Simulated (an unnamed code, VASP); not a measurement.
# Cross-check of BN between VASP and the unnamed code, part 2 of 2

Aim: how closely do two programs agree when they are given the same cell, functional and k mesh?

VASP 6.6.1 and the unnamed code.

So far. Step 4 (Comparison): The walks stopped with 0.02 GPa left in the unnamed code and 0.00 GPa in VASP; each walk ends within a tolerance, so the volume difference is uncertain by about these residues over the bulk modulus, most in soft cells.

### Step 5. VASP: zone-centre phonons, LDA

Level of this step: LDA; plane waves and PAW (N, B) (VASP).

Second derivatives magnify differences that forces hide, and they need a tight electronic threshold. The cell compared in this pair holds 17.53 Å³, against 17.45 Å³ for the pair before.

INCAR

```
SYSTEM = BN
PREC = Accurate
ENCUT = 520
EDIFF = 1E-08
NELM = 100
ISMEAR = 0
SIGMA = 0.01
LREAL = .FALSE.
ALGO = Normal
GGA = CA
NBANDS = 10
LWAVE = .FALSE.
LCHARG = .FALSE.
KPAR = 2
LEPSILON = .TRUE.
IBRION = 8
NSW = 1
```

POSCAR

```
BN
1.0
    0.0000000000      3.2602802247      2.1559700259
    1.2467957931      0.0000000000      2.1559700259
    1.2467957931      3.2602802247      0.0000000000
N B
1 1
Direct
    0.6665671306      0.6665671306      0.3334328694
    0.0001328594      0.0001328594      0.9998671406
```

KPOINTS

```
Automatic mesh
0
Gamma
12 12 12
0 0 0
```

Potentials, in the order of the species: N and B (PBE family, release 64).

On the command line:

```console
$ mpirun -np 2 vasp_std
```

Numbers of over 12 decimals in the logs are rounded to 6 here.

The log of the run:

```text
[banner, memory and clock lines left out]
running    2 mpi-ranks, on    1 nodes
[...]
[... a notice as in an earlier step ...]

 LDA part: xc-table for (Slater(with rela. corr.)+CA(PZ))
 , standard interpolation
 POSCAR, INCAR and KPOINTS ok, starting setup
[...]
entering main loop
       N       E                     dE             d eps       ncg     rms          rms(c)
DAV:   1     0.114969793270E+02    0.11497E+02   -0.47705E+03  5712   0.756E+02
DAV:   2    -0.202636475825E+02   -0.31761E+02   -0.30269E+02  6692   0.166E+02
DAV:   3    -0.210427398771E+02   -0.77909E+00   -0.77763E+00  6720   0.248E+01
DAV:   4    -0.210450151546E+02   -0.22753E-02   -0.22751E-02  6342   0.144E+00
[...]
DAV:  11    -0.191678964907E+02   -0.22314E-05   -0.75348E-06  6392   0.200E-02    0.141E-02
DAV:  12    -0.191678961270E+02    0.36365E-06   -0.21023E-06  6384   0.996E-03    0.419E-04
DAV:  13    -0.191678961363E+02   -0.93431E-08   -0.57348E-08  6358   0.248E-03
   1 F= -.19167896E+02 E0= -.19167896E+02  d E =-.500604-113
[...]
RMM:  10    -0.387687573013E-01    0.23531E-08   -0.42996E-10 15946   0.121E-05    0.406E-07
 first order change of Fermi-energy   0.51701E-04
 force on displaced ion       2 direction 2 :   0.000 -12.994   0.000
 Born effective charge ion    2 direction 2 :   0.000   0.736   0.000
 Linear response progress:
  Degree of freedom:   6/  6
       N       E                     dE             d eps       ncg     rms          rms(c)
RMM:   1    -0.493254074389E-01   -0.49325E-01   -0.64788E-03 13428   0.160E+00
RMM:   2    -0.430779358768E-01    0.62475E-02   -0.15054E-03  8781   0.358E-01    0.216E-01
RMM:   3    -0.427472300299E-01    0.33071E-03   -0.31997E-04  9084   0.137E-01    0.117E-01
RMM:   4    -0.430520070682E-01   -0.30478E-03   -0.32869E-04  8979   0.138E-01    0.145E-02
[...]
RMM:  10    -0.430598197454E-01   -0.84280E-07   -0.17831E-09  9285   0.151E-05    0.121E-06
RMM:  11    -0.430597826526E-01    0.37093E-07   -0.38583E-09  7566   0.125E-05    0.174E-07
RMM:  12    -0.430598334969E-01   -0.50844E-07   -0.39409E-10  5690   0.121E-05    0.309E-08
 first order change of Fermi-energy  -0.10532E+02
 force on displaced ion       2 direction 3 :   0.000   0.000 -42.659
 Born effective charge ion    2 direction 3 :   0.000   0.000   2.689
 Born effective charges drift removed
 Linear response finished
```

From OUTCAR (step 5):

```text
  Total       -0.0010020      0.0003382     -0.0008384      0.0000000      0.0000000      0.0000000
  in kB       -0.0915892      0.0309179     -0.0766353      0.0000000      0.0000000      0.0000000
  external PRESSURE =      -0.0457689 kB  Pullay stress =       0.0000000 kB

 POSITION                                       TOTAL-FORCE (eV/Angst)
 -----------------------------------------------------------------------------------
      1.24680      3.26028      2.87420         0.000000      0.000000     -0.000029
      1.24680      3.26028      0.00057        -0.000000      0.000000      0.000029
 -----------------------------------------------------------------------------------
    total drift:                                0.000002      0.000012     -0.000056

 MACROSCOPIC STATIC DIELECTRIC TENSOR (including local field effects in DFT)
 ------------------------------------------------------
           4.912035     0.000000     0.000000
           0.000000     2.762488     0.000000
           0.000000     0.000000     4.945020
 ------------------------------------------------------

 MACROSCOPIC STATIC DIELECTRIC TENSOR IONIC CONTRIBUTION
 ------------------------------------------------------
           1.755557     0.000000    -0.000000
           0.000000     0.429695    -0.000000
          -0.000000    -0.000000     1.750470
 ------------------------------------------------------

[... 2 parts as in an earlier step ...]
```

### Step 6. The unnamed code: zone-centre phonons, LDA

The same cell, functional (in two slightly different forms) and mesh now go to the unnamed code, which takes its cutoff from its data sets.

input.yaml

```yaml
crystal:
  lattice:
    - [0.0, 3.2602802247, 2.1559700259]
    - [1.2467957931, 0.0, 2.1559700259]
    - [1.2467957931, 3.2602802247, 0.0]
  atoms:
    - { symbol: "N", position: [0.6665671306, 0.6665671306, 0.3334328694] }
    - { symbol: B, position: [0.0001328594, 0.0001328594, 0.9998671406] }
hamiltonian:
  xc: lda
  pseudopotentials: { kind: paw }
kpoints:
  mp_grid: { grid: [12, 12, 12] }
scf:
  occupations: { method: fixed }
phonons:
  method: dfpt
  qpoints: [[0, 0, 0]]
  dielectric: true
  rigid_motions: translations
```

On the command line:

```console
$ dft run input.yaml --threads 4 --pin off --max-ram 9216MiB --backend cpu --events-out ev --progress --plain --runs-dir out
```

The log of the run:

```text
[...]
Crystal: 2 atoms, lattice volume = 17.528 Å³
Basis set: ecut = 420 eV, 337 PW (Γ), exchange–correlation on 60×60×60 points (8 copies of the dense FFT grid, shifted against one another)
Bands: 8, of which v1, the nominal top of the filled ones, is band 4 counted from 1 (3 counted from 0)
Symmetry: 4 space group operations
k-points: 868 of 1728 (irreducible under 1 space group operation, time reversal used)
[...]
optical modes at Γ + LO–TO along q̂ = [0.0000, 0.0000, 1.0000]:
      ω (cm⁻¹)  modes    IR ((D/Å)²/amu)
        762.54      1             2.0198
       1380.19      1            27.5451
       1605.94      1            27.4236
--- Phonons (arbitrary-q DFPT): 1 explicit q-point ---
  q = [0, 0, 0] (of the zone-centre solve; hermiticity 1.06e-8, symmetrization 1.10e-8): -0.00 0.00 0.00 762.54 1379.53 1380.19
  sum rule: each row above includes the acoustic sum rule's correction from the zone centre's row sums; it moved no ω² by more than (4.20 cm⁻¹)²
[key lines of the parts left out:]
SCF converged after 7 iterations
Free energy (F): -526.343129 eV
Fermi energy:    4.909003 eV
```

Wall time 38 s (4 threads of Arm Neoverse V1, shared host); peak memory 0.68 GiB.

### Step 7. Differences

Compared:

```
                                    quantity  unnamed   VASP  difference
                                       ε∞ xx    4.90    4.91     -0.15 %
                                       ε∞ yy    2.76    2.76     -0.17 %
                                       ε∞ zz    4.94    4.95     -0.17 %
Born charge of N1 (mean of the diagonal) (e)   -2.04   -2.04        0.00
Born charge of B2 (mean of the diagonal) (e)    2.04    2.04        0.00
                               mode 4 (cm⁻¹)   762.5   761.1     +0.19 %
                               mode 5 (cm⁻¹)  1379.5  1378.9     +0.05 %
                               mode 6 (cm⁻¹)  1380.2  1379.5     +0.05 %
```

### Step 8. What came out

| Property | Result |
| --- | --- |
| difference in edge c after relaxation, in the typed setting (relaxation of cell and atoms, LDA) | 0.32 % |
| difference in mode 4 (zone-centre phonons, LDA) | 0.19 % |

In words: The difference in edge c after relaxation, in the typed setting is 0.32 % (relaxation of cell and atoms, LDA), within the 1.2 % picked in this series as the mark of a large difference, as far as the stopping tolerances let one tell. How closely two codes agree says nothing of how well the functional describes the real material.

[Lines on the potential files, build, host, timing and source positions are cut from VASP's logs without a mark.]

[Logs are printed without paths, hosts, clocks, repeated set-up lines and the standing remarks that a program may print on its own settings, such as how far it seeks lower states.]

[Hosts, paths, dates, database ids (printed as entryN), source tags and the programs' standing remarks are cut or masked in the printed files.]
